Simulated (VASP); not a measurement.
# AlAg3 in VASP: notebook, part 2 of 2

VASP 6.6.1. The steps go on from the part before.

### Step 3. Single point, PBEsol (17.84 Å³/atom)

This run uses another cell than the first one, of 17.84 Å³/atom.

Input file INCAR:

```
SYSTEM = AlAg3
  ALGO = Fast
  EDIFF = 1E-6
  ENCUT = 520
  GGA = PS
  ISIF = 2
  ISMEAR = -1
  LASPH = .True.
  LCHARG = .False.
  LREAL = .False.
  LWAVE = .False.
  NBANDS = 26
  NELM = 80
  PREC = Accurate
  SIGMA = 0.05
```

Input file KPOINTS:

```
k-points
0
Gamma
  10 10 3
  0 0 0
```

Input file POSCAR:

```
AlAg3
1.0
    1.6878828137     -2.3380896139      0.0000000000
    1.6878828137      2.3380896139      0.0000000000
    0.0000000000      0.0000000000      9.0418133363
Ag Al
3 1
Direct
    0.5000000000      0.5000000000      0.2362610000
    0.0000000000      0.0000000000      0.5000000000
    0.5000000000      0.5000000000      0.7637390000
    0.0000000000      0.0000000000      0.0000000000
```

Potentials or basis: VASP PAW PBE potentials, release 64 (Ag, Al).

The run is started by

```sh
$ cat potpaw_PBE.64/Ag/POTCAR potpaw_PBE.64/Al/POTCAR > POTCAR
$ mpirun -np 1 vasp_std > vasp.out
```

OUTCAR:

```text
SYSTEM = AlAg3
   EDIFF = 1E-6
   ENCUT = 520
   GGA = PS
   ISIF = 2
   ISMEAR = -1
   LASPH = .True.
   LREAL = .False.
   NELM = 80
   PREC = Accurate

 ion  position               nearest neighbor table
   1  0.500  0.500  0.236-   4 2.72   4 2.72   2 2.92   2 2.92   4 3.17   4 3.17   2 3.34   2 3.34

   2  0.000  0.000  0.500-   1 2.92   3 2.92   1 2.92   3 2.92   1 3.34   3 3.34   1 3.34   3 3.34

   3  0.500  0.500  0.764-   4 2.72   4 2.72   2 2.92   2 2.92   4 3.17   4 3.17   2 3.34   2 3.34

   4  0.000  0.000  0.000-   1 2.72   3 2.72   1 2.72   3 2.72   1 3.17   3 3.17   1 3.17   3 3.17

  LATTYP: Found a base centered orthorhombic cell.
 ALAT       =     3.3757656274
 B/A-ratio  =     1.3852203452
 C/A-ratio  =     2.6784481905

  Lattice vectors:

 A1 = (   1.6878828137,  -2.3380896139,   0.0000000000)
 A2 = (   1.6878828137,   2.3380896139,   0.0000000000)
 A3 = (   0.0000000000,   0.0000000000,   9.0418133363)

Analysis of symmetry for initial positions (statically):
=====================================================================
[... 175 lines left out ...]
  energy without entropy =      -13.87978084  energy(sigma->0) =      -13.88657712

 E-fermi :   7.7407     XC(G=0): -11.6039

 val. band max:        7.7258248405   @ k =   0.3000   0.3000   0.0000
 cond. band min:       7.7520963856   @ k =   0.4000   0.4000   0.0000
 fundamental gap:      0.0262715452
 Fermi energy:         7.7407156276

 k-point     1 :       0.0000    0.0000    0.0000
  band No.  band energies     occupation
      1      -1.7486      2.00000
      2       1.0142      2.00000
      3       1.4298      2.00000
      4       1.6024      2.00000
      5       2.0520      2.00000
      6       2.1325      2.00000
[... 685 lines left out ...]
     25      14.8990      0.00000
     26      15.2268      0.00000

 [... further k-points ...]

------------------------ aborting loop because EDIFF is reached ----------------------------------------

  FORCE on cell =-STRESS in cart. coord.  units (eV):
  Direction    XX          YY          ZZ          XY          YZ          ZX
  --------------------------------------------------------------------------------------
  -------------------------------------------------------------------------------------
  Total       -3.1922503     -2.8178841     -3.5493589      0.0000000      0.0000000      0.0000000
  in kB      -71.6668873    -63.2622647    -79.6840723      0.0000000      0.0000000      0.0000000
  external PRESSURE =     -71.5377414 kB  Pullay stress =       0.0000000 kB

 VOLUME and BASIS-vectors are now :
 -----------------------------------------------------------------------------
  energy-cutoff  :      520.00
  volume of cell :       71.37
      direct lattice vectors                 reciprocal lattice vectors
     1.687882814 -2.338089614  0.000000000     0.296229096 -0.213849802  0.000000000
     1.687882814  2.338089614  0.000000000     0.296229096  0.213849802  0.000000000
     0.000000000  0.000000000  9.041813336     0.000000000  0.000000000  0.110597284

 POSITION                                       TOTAL-FORCE (eV/Angst)
 -----------------------------------------------------------------------------------
      1.68788      0.00000      2.13623         0.000000      0.000000      0.122930
      0.00000      0.00000      4.52091         0.000000      0.000000      0.000000
      1.68788      0.00000      6.90559        -0.000000      0.000000     -0.122930
      0.00000      0.00000      0.00000         0.000000      0.000000      0.000000
 -----------------------------------------------------------------------------------
    total drift:                                0.000000     -0.000000     -0.000000

  FREE ENERGIE OF THE ION-ELECTRON SYSTEM (eV)
  ---------------------------------------------------
  free  energy   TOTEN  =       -13.8933733949 eV

  energy  without entropy=      -13.8797808386  energy(sigma->0) =      -13.88657712
```

OSZICAR:

```text
N       E                     dE             d eps       ncg     rms          rms(c)
DAV:   1     0.202980697218E+03    0.20298E+03   -0.17390E+04  3232   0.130E+03
DAV:   2    -0.106985074880E+02   -0.21368E+03   -0.20122E+03  3322   0.286E+02
DAV:   3    -0.154209512546E+02   -0.47224E+01   -0.46814E+01  3784   0.463E+01
DAV:   4    -0.154491968340E+02   -0.28246E-01   -0.28228E-01  3556   0.348E+00
DAV:   5    -0.154495503692E+02   -0.35354E-03   -0.35353E-03  3596   0.429E-01    0.934E+00
RMM:   6    -0.140103437536E+02    0.14392E+01   -0.53535E+00  3289   0.151E+01    0.605E+00
RMM:   7    -0.139197415848E+02    0.90602E-01   -0.13738E-01  3290   0.230E+00    0.349E+00
RMM:   8    -0.138960896347E+02    0.23652E-01   -0.23972E-02  3317   0.804E-01    0.447E-01
RMM:   9    -0.138946353132E+02    0.14543E-02   -0.90370E-03  3486   0.458E-01    0.188E-01
RMM:  10    -0.138933847705E+02    0.12505E-02   -0.13039E-03  3369   0.190E-01    0.570E-02
RMM:  11    -0.138933743945E+02    0.10376E-04   -0.16090E-04  3486   0.782E-02    0.273E-02
RMM:  12    -0.138933766078E+02   -0.22133E-05   -0.30057E-05  3507   0.347E-02    0.116E-02
RMM:  13    -0.138933745050E+02    0.21028E-05   -0.14111E-05  3427   0.211E-02    0.491E-03
RMM:  14    -0.138933733975E+02    0.11074E-05   -0.31241E-06  2739   0.110E-02    0.209E-03
RMM:  15    -0.138933733949E+02    0.26457E-08   -0.58103E-07  2081   0.459E-03
   1 F= -.13893373E+02 E0= -.13886577E+02  d E =-.135926E-01
```

stdout:

```text
POSCAR found type information on POSCAR AgAl
 POSCAR found :  2 types and       4 ions
 scaLAPACK will be used
 -----------------------------------------------------------------------------
|                                                                             |
|                                                                             |
|     You enforced a specific xc type in the INCAR file but a different       |
|     I HOPE YOU KNOW WHAT YOU ARE DOING!                                     |
|                                                                             |
 -----------------------------------------------------------------------------

 LDA part: xc-table for (Slater+PW92), standard interpolation
 POSCAR, INCAR and KPOINTS ok, starting setup
 FFT: planning ... GRIDC
 FFT: planning ... GRID_SOFT
 FFT: planning ... GRID
 WAVECAR not read
 entering main loop
```

Wall time 2.4 min (1 thread of Intel Xeon Platinum 8259CL at 2.50GHz (Skylake/Cascade Lake), shared host); peak memory 0.25 GiB.

What came out:

| Item | Value |
| --- | --- |
| Free energy | -13.8934 eV |
| Pressure | -7.2 GPa |
| Largest force | 0.123 eV/Å |
| Band gap on the k mesh | zero (bands 18 and 19 overlap by 3.80 eV) |

Forces in eV/Å, atoms in the order of the input:
```
Ag   0.000  0.000  0.123
Ag   0.000  0.000  0.000
Ag   0.000  0.000 -0.123
Al   0.000  0.000  0.000
```

Stress tensor (GPa, compression positive):
```
-7.17  0.00  0.00
 0.00 -6.33  0.00
 0.00  0.00 -7.97
```

Caveat: the cell stands under tension; the PAW data sets were made with another functional, which shifts forces and pressure a little.

### Step 4. Single point, PBEsol (18.19 Å³/atom)

This run uses another cell than the first one, of 18.19 Å³/atom.

Input file INCAR:

```
  PREC = Accurate
  ENCUT = 520
  EDIFF = 1E-7
  ISMEAR = -1
  SIGMA = 0.05
  LREAL = False
  LASPH = True
  NELM = 60
  ALGO = Normal
  ISIF = 2
  LWAVE = False
  LCHARG = False
  GGA = PS
  NBANDS = 26
```

Input file KPOINTS:

```
regular mesh
0
Gamma
  10 10 3
```

Input file POSCAR:

```
AlAg3
1.0
    1.6988433988     -2.3532724394      0.0000000000
    1.6988433988      2.3532724394      0.0000000000
    0.0000000000      0.0000000000      9.1005280551
Ag Al
3 1
Direct
    0.5000000000      0.5000000000      0.2362610000
    0.0000000000      0.0000000000      0.5000000000
    0.5000000000      0.5000000000      0.7637390000
    0.0000000000      0.0000000000      0.0000000000
```

The run is started by

```sh
$ cat potpaw_PBE.64/Ag/POTCAR potpaw_PBE.64/Al/POTCAR > POTCAR
$ mpirun -np 1 vasp_std > vasp.out
```

Run time: 2.4 min. Hardware: 1 thread of Intel Xeon Platinum 8259CL at 2.50GHz (Skylake/Cascade Lake), shared host; peak memory 0.24 GiB.

The run converged. Its results:

```yaml
Free_energy: -13.8260 eV
Pressure: -8.4 GPa
Largest_force: 0.111 eV/Å
Band_gap_on_the_k_mesh: zero (bands 18 and 19 overlap by 3.77 eV)
```

Forces on the atoms (eV/Å):
```
Ag   0.000  0.000  0.111
Ag   0.000  0.000  0.000
Ag   0.000  0.000 -0.111
Al   0.000  0.000  0.000
```

Stress tensor (GPa, compression positive):
```
-8.43  0.00  0.00
 0.00 -7.55  0.00
 0.00  0.00 -9.15
```

Levels at points of the mesh, in eV from the Fermi level:
```tsv
k point	band 14	band 15	band 16	band 17	band 18	band 19	band 20	band 21	band 22	band 23
(0.00, 0.00, 0.00)	-4.00	-3.98	-3.48	-3.37	-3.24	-0.90	2.15	8.68	9.07	9.17
(0.50, 0.00, 0.00)	-3.32	-3.28	-2.43	-2.23	-1.13	-0.11	1.39	1.64	5.62	5.97
(0.50, 0.50, 0.00)	-3.23	-2.64	-2.06	-0.75	1.58	1.99	2.87	2.96	3.81	5.26
```

Caveat: the cell stands under tension; the PAW data sets were made with another functional, which shifts forces and pressure a little.

### Step 5. Single point, PBEsol (18.54 Å³/atom)

This run uses another cell than the first one, of 18.54 Å³/atom.

Input file INCAR:

```
PREC = Accurate
ENCUT = 520
EDIFF = 1E-6
ISMEAR = -1
SIGMA = 0.05
LREAL = F
LASPH = T
NELM = 100
ALGO = Normal
ISIF = 2
LWAVE = F
LCHARG = F
GGA = PS
NBANDS = 26
```

Input file KPOINTS:

```
Automatic mesh
0
Gamma
  10 10 3
```

Input file POSCAR:

```
AlAg3
1.0
    1.7096643492     -2.3682618399      0.0000000000
    1.7096643492      2.3682618399      0.0000000000
    0.0000000000      0.0000000000      9.1584947648
Ag Al
3 1
Direct
    0.5000000000      0.5000000000      0.2362610000
    0.0000000000      0.0000000000      0.5000000000
    0.5000000000      0.5000000000      0.7637390000
    0.0000000000      0.0000000000      0.0000000000
```

The run is started by

```sh
$ cat potpaw_PBE.64/Ag/POTCAR potpaw_PBE.64/Al/POTCAR > POTCAR
$ mpirun -np 1 vasp_std > vasp.out
```

Run time: 2.2 min. Hardware: 1 thread of Intel Xeon Platinum 8259CL at 2.50GHz (Skylake/Cascade Lake), shared host; peak memory 0.25 GiB.

The run converged. Its results:

```
Free energy            : -13.7488 eV
Pressure               : -9.4 GPa
Largest force          : 0.098 eV/Å
Band gap on the k mesh : zero (bands 18 and 19 overlap by 3.73 eV)
```

Forces on the atoms (eV/Å):
```
Ag   0.000  0.000  0.098
Ag   0.000  0.000  0.000
Ag   0.000  0.000 -0.098
Al   0.000  0.000  0.000
```

Stress tensor (GPa, compression positive):
```
 -9.51   0.00   0.00
  0.00  -8.62   0.00
  0.00   0.00 -10.17
```

Levels at points of the mesh, in eV from the Fermi level:
```
           k point  band 14  band 15  band 16  band 17  band 18  band 19  band 20  band 21  band 22  band 23
(0.00, 0.00, 0.00)    -3.96    -3.94    -3.46    -3.35    -3.23    -0.85     2.09     8.55     9.03     9.10
(0.50, 0.00, 0.00)    -3.30    -3.26    -2.39    -2.24    -1.07    -0.09     1.37     1.60     5.55     5.90
(0.50, 0.50, 0.00)    -3.21    -2.64    -2.01    -0.78     1.60     1.98     2.81     2.93     3.73     5.22
```

Caveat: the cell stands under tension; the PAW data sets were made with another functional, which shifts forces and pressure a little.

### Step 6. Single point, PBEsol (atoms moved at random)

Input file INCAR:

```
SYSTEM = AlAg3
PREC = Accurate
ENCUT = 520
EDIFF = 1E-6
ISMEAR = -1
SIGMA = 0.05
LREAL = .False.
LASPH = .True.
NELM = 60
ALGO = Fast
ISIF = 2
LWAVE = .False.
LCHARG = .False.
GGA = PS
NBANDS = 26
```

Input file KPOINTS:

```
Automatic mesh
0
Gamma
  10 10 3
  0 0 0
```

Input file POSCAR:

```
AlAg3
1.0
    1.6767780000     -2.3227070000      0.0000000000
    1.6767780000      2.3227070000      0.0000000000
    0.0000000000      0.0000000000      8.9823260000
Ag Al
3 1
Direct
    0.5068230000      0.4975080000      0.2380750000
   -0.0072100000     -0.0029590000      0.5014120000
    0.4971490000      0.5060430000      0.7660940000
   -0.0106600000      0.0034770000      0.0017360000
```

Potentials or basis: VASP PAW PBE potentials, release 64 (Ag, Al).

The run is started by

```sh
$ cat potpaw_PBE.64/Ag/POTCAR potpaw_PBE.64/Al/POTCAR > POTCAR
$ mpirun -np 1 vasp_std > vasp.out
```

Run time: 5.5 min. Hardware: 1 thread of Intel Xeon Platinum 8259CL at 2.50GHz (Skylake/Cascade Lake), shared host; peak memory 0.36 GiB.

It converged, with:

| Item | Value |
| --- | --- |
| Free energy | -13.9481 eV |
| Pressure | -5.7 GPa |
| Largest force | 0.168 eV/Å |
| Band gap on the k mesh | zero (bands 18 and 19 overlap by 3.84 eV) |

Forces on the atoms (eV/Å):
```
Ag  -0.043 -0.022  0.127
Ag   0.038  0.001  0.021
Ag  -0.039  0.003 -0.163
Al   0.045  0.018  0.015
```

Stress tensor (GPa, compression positive):
```
-5.65  0.00  0.00
 0.00 -4.93 -0.08
 0.00 -0.08 -6.56
```

Levels at points of the mesh, in eV from the Fermi level:
```csv
k point,band 14,band 15,band 16,band 17,band 18,band 19,band 20,band 21,band 22,band 23
"(0.00, 0.00, 0.00)",-4.09,-4.07,-3.54,-3.42,-3.28,-1.02,2.28,8.96,9.13,9.32
"(0.50, 0.00, 0.00)",-3.36,-3.32,-2.50,-2.22,-1.25,-0.15,1.45,1.74,5.76,6.09
"(0.00, 0.50, 0.00)",-3.36,-3.32,-2.50,-2.22,-1.25,-0.15,1.45,1.74,5.76,6.10
"(0.50, 0.50, 0.00)",-3.26,-2.63,-2.18,-0.69,1.54,2.00,3.01,3.02,4.00,5.35
```

Caveat: the cell differs from its parent crystal (atoms moved at random); the cell stands under tension; the PAW data sets were made with another functional, which shifts forces and pressure a little.

### Step 7. Overview

```csv
cell,gap on the mesh (eV),pressure (GPa),largest force (eV/Å)
"a = 2.865, b = 2.865, c = 8.982 Å, angles 90.0, 90.0, 108.3°, 4 atoms, atomic positions A",none,-5.7,0.14
"a = 2.884, b = 2.884, c = 9.042 Å, angles 90.0, 90.0, 108.3°, 4 atoms, atomic positions A",none,-7.2,0.12
"a = 2.902, b = 2.902, c = 9.101 Å, angles 90.0, 90.0, 108.3°, 4 atoms, atomic positions A",none,-8.4,0.11
"a = 2.921, b = 2.921, c = 9.158 Å, angles 90.0, 90.0, 108.3°, 4 atoms, atomic positions A",none,-9.4,0.10
"a = 2.865, b = 2.865, c = 8.982 Å, angles 90.0, 90.0, 108.3°, 4 atoms, atomic positions B",none,-5.7,0.17
```

Alike in all rows: task single point; level PBEsol; potentials or basis VASP PAW PBE potentials, release 64 (Ag, Al); no spin polarisation; k mesh 10 × 10 × 3; cutoff (eV) 520; smearing fermi-dirac 0.05 eV.

Caveats: the cell stands under tension; the PAW data sets were made with another functional, which shifts forces and pressure a little.

Total energies depend on the potentials used, so only differences within one code and one set of settings carry meaning.

The gap in the log of VASP goes by the Fermi energy; the results here count the filled bands.